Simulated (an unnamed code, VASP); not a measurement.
# TiGa in two plane-wave programs, part 2 of 2

Wanted: the spread between two codes on one cell, functional and k mesh. Of the first pair: The two relaxations start from unlike cells of this crystal (the structure described is the unnamed code's start), so only their ends are compared.

VASP 6.6.1 and the unnamed code.

So far: Starting point; VASP: relaxation of cell and atoms, LDA, pair 1; the unnamed code: relaxation of cell and atoms, LDA, pair 1; Side by side.

## (5) VASP: relaxation of cell and atoms, LDA, pair 2

Level of this step: LDA; plane waves and PAW (Ti_sv, Ga_d) (VASP).

The relaxed volume is the usual yardstick between codes: in a stiff, nearly cubic crystal its relative difference is about their pressure difference at one cell divided by the bulk modulus. Its start cell is another than that of the pair before, and may be another structure of the material.

Input file INCAR:

```
SYSTEM = TiGa
PREC = Accurate
ENCUT = 500
EDIFF = 1E-07
NELM = 120
ISMEAR = 1
SIGMA = 0.15
LREAL = .FALSE.
ALGO = Normal
GGA = CA
NBANDS = 18
LASPH = .TRUE.
LORBIT = 11
LWAVE = .FALSE.
LCHARG = .FALSE.
ISIF = 3
IBRION = 2
NSW = 80
EDIFFG = -0.005
GGA_COMPAT = .FALSE.
NELMIN = 4
```

Input file POSCAR:

```
TiGa
1.0
    2.7456410000      0.0000000000      0.0000000000
    0.0000000000      2.7456410000      0.0000000000
    0.0000000000      0.0000000000      3.8751510000
Ti Ga
1 1
Direct
    0.5000001821      0.5000001821      0.5000001290
    0.0000000000      0.0000000000      0.0000000000
```

Input file KPOINTS:

```
Automatic mesh
0
Gamma
16 16 12
0 0 0
```

The projector-augmented-wave data sets are Ti_sv and Ga_d (LDA family, release 64).

Launch:

```bash
> mpirun -np 1 vasp_std
```

Numbers of over 12 decimals in the logs are rounded to 6 here.

Log:

```text
[... set-up lines as in an earlier step ...]
 entering main loop
       N       E                     dE             d eps       ncg     rms          rms(c)
DAV:   1     0.165411341284E+03    0.16541E+03   -0.13142E+04 12578   0.224E+03
DAV:   2     0.296719926790E+01   -0.16244E+03   -0.15976E+03 11634   0.418E+02
DAV:   3    -0.137249687878E+02   -0.16692E+02   -0.16474E+02 19014   0.112E+02
DAV:   4    -0.145414270097E+02   -0.81646E+00   -0.80053E+00 13556   0.194E+01
[...]
DAV:  12    -0.132547802069E+02   -0.41010E-06   -0.13676E-05 12778   0.358E-02    0.531E-03
DAV:  13    -0.132547804119E+02   -0.20502E-06   -0.14164E-06 13788   0.111E-02    0.185E-03
DAV:  14    -0.132547803858E+02    0.26129E-07   -0.14852E-07  9684   0.385E-03
   1 F= -.13254780E+02 E0= -.13254722E+02  d E =-.132548E+02
[...]
N       E                     dE             d eps       ncg     rms          rms(c)
DAV:   1    -0.132574705793E+02   -0.26902E-02   -0.46659E-02 14362   0.318E+00    0.394E-01
[...]
DAV:   7    -0.132547899837E+02   -0.33613E-06   -0.23644E-06 13688   0.138E-02    0.211E-03
DAV:   8    -0.132547900054E+02   -0.21695E-07   -0.26388E-07 12942   0.449E-03
   2 F= -.13254790E+02 E0= -.13254737E+02  d E =-.961954E-05
 trial-energy change:   -0.000010  1 .order   -0.000006   -0.000114    0.000102
 step:   0.5528(harm=  0.5278)  dis= 0.00000  next Energy=   -13.254812 (dE=-0.320E-04)
[...]
N       E                     dE             d eps       ncg     rms          rms(c)
DAV:   1    -0.132553486789E+02   -0.55870E-03   -0.93316E-03 14382   0.141E+00    0.177E-01
DAV:   2    -0.132548835939E+02    0.46508E-03   -0.19640E-03 14908   0.541E-01    0.531E-02
DAV:   3    -0.132548210382E+02    0.62556E-04   -0.22117E-04 16376   0.144E-01    0.234E-02
DAV:   4    -0.132548097372E+02    0.11301E-04   -0.46369E-05 15650   0.480E-02    0.135E-02
DAV:   5    -0.132548103492E+02   -0.61199E-06   -0.32639E-06 14434   0.160E-02    0.101E-02
DAV:   6    -0.132548116958E+02   -0.13466E-05   -0.61648E-06 15378   0.142E-02    0.272E-03
DAV:   7    -0.132548117626E+02   -0.66829E-07   -0.44310E-07 12210   0.593E-03
   3 F= -.13254812E+02 E0= -.13254756E+02  d E =-.313768E-04
[...]
reached required accuracy - stopping structural energy minimisation
```

From OUTCAR (step 5):

```text
  Total        0.0000682      0.0000682     -0.0026701      0.0000000      0.0000000      0.0000000
  in kB        0.0037339      0.0037339     -0.1462073      0.0000000      0.0000000      0.0000000
  external PRESSURE =      -0.0462465 kB  Pullay stress =       0.0000000 kB

 POSITION                                       TOTAL-FORCE (eV/Angst)
 -----------------------------------------------------------------------------------
      1.37357      1.37357      1.93854         0.000000     -0.000000      0.000000
      0.00000      0.00000      0.00000         0.000000      0.000000      0.000000
 -----------------------------------------------------------------------------------
    total drift:                               -0.000871     -0.000871     -0.000868

  FREE ENERGIE OF THE ION-ELECTRON SYSTEM (eV)
  ---------------------------------------------------
  free  energy   TOTEN  =       -13.2548117626 eV

  energy  without entropy=      -13.2546451535  energy(sigma->0) =      -13.25475623

[... 1 part as in an earlier step ...]

[... 3 further parts left out ...]
[key lines of the parts left out:]
E-fermi :   8.8148
```

## (6) the unnamed code: relaxation of cell and atoms, LDA, pair 2

The same cell, functional (in two slightly different forms), mesh and smearing now go to the unnamed code, which takes its cutoff from its data sets.

The cell is taken from a series of runs on this material, whose earlier steps may have relaxed, scaled, displaced or heated it; both programs get it as it stands.

Input file input.yaml:

```yaml
crystal:
  lattice:
    - [2.7456411937, 0.0, 0.0]
    - [0.0, 2.7456411937, 0.0]
    - [0.0, 0.0, 3.8751511829]
  atoms:
    - { symbol: Ti, position: [0.5, 0.5, 0.5] }
    - { symbol: Ga, position: [0.0, 0.0, 0.0] }
kpoints:
  mp_grid: { grid: [16, 16, 12] }
hamiltonian:
  xc: lda
scf:
  occupations: { method: methfessel_paxton, width: 0.15 }
output:
  forces: true
  stress: true
  eigenvalues: true
relax:
  adjacent_minimum: "off"
  f_tol: 0.001
  max_steps: 60
  cell: { stress_tol: 0.01 }
```

Launch:

```bash
> dft run input.yaml --threads 2 --pin off --max-ram 5120MiB --backend cpu --events-out ev --progress --plain --runs-dir out
```

Log:

```text
[...]
Crystal: 2 atoms, lattice volume = 29.213 Å³
Basis set: ecut = 420 eV, 585 PW (Γ)
Bands: 17, of which v1, the nominal top of the filled ones, is band 13 counted from 1 (12 counted from 0)
Symmetry: 16 space group operations
[...]
k-points: 315 of 3072
[...]
k-point 314: bands = [... 9 lower, 11.2732, 11.4799, 11.4799, 14.1439, 16.6567, 18.9638, 19.0891, 19.7758]
--- Relaxed structure (3 steps of the walk, 3 accepted, 1 SCFs on fresh bases) ---
[...]
cell:  # Å, volume = 29.1926 Å³
    - [2.745581, 0, 0.0]
    - [0, 2.745581, 0.0]
    - [0.0, 0.0, 3.872621]
  atoms:
    - { symbol: Ti, position: [0.5, 0.5, 0.500000] }
    - { symbol: Ga, position: [0, 0, 0.0] }
[key lines of the parts left out:]
SCF converged after 5 iterations
Free energy (F): -6158.385145 eV
Fermi energy:    14.405927 eV
P = ⅓ Tr σ = 0.0025 GPa (0.025 kbar)
```

Wall time 17 s (2 threads of Intel Xeon Platinum 8488C (Sapphire Rapids), shared host); peak memory 0.52 GiB.

## (7) Side by side

The two programs side by side:

| quantity | unnamed code | VASP | difference |
| --- | --- | --- | --- |
| volume (Å³) | 29.19 | 29.26 | -0.23 % |
| edge a after relaxation, in the typed setting (Å) | 2.746 | 2.747 | -0.05 % |
| edge c after relaxation, in the typed setting (Å) | 3.873 | 3.877 | -0.12 % |

## (8) Results

- difference in volume (relaxation of cell and atoms, LDA, pair 1): -0.18 %
- difference in volume (relaxation of cell and atoms, LDA, pair 2): -0.23 %

**Reading.** The difference in volume is -0.23 % (relaxation of cell and atoms, LDA, pair 2), within the 1.2 % picked in this series as the mark of a large difference, as far as the stopping tolerances let one tell. Such differences can come from data sets, numerical settings and the points named under the comparisons, not from the functional's error against experiment.

[Lines on the potential files, build, host, timing and source positions are cut from VASP's logs without a mark.]

[Logs are printed without paths, hosts, clocks, repeated set-up lines and the standing remarks that a program may print on its own settings, such as how far it seeks lower states.]

[Hosts, paths, dates, database ids (printed as entryN), source tags and the programs' standing remarks are cut or masked in the printed files.]

[VASP runs that did not converge can be left out without a line of their own.]
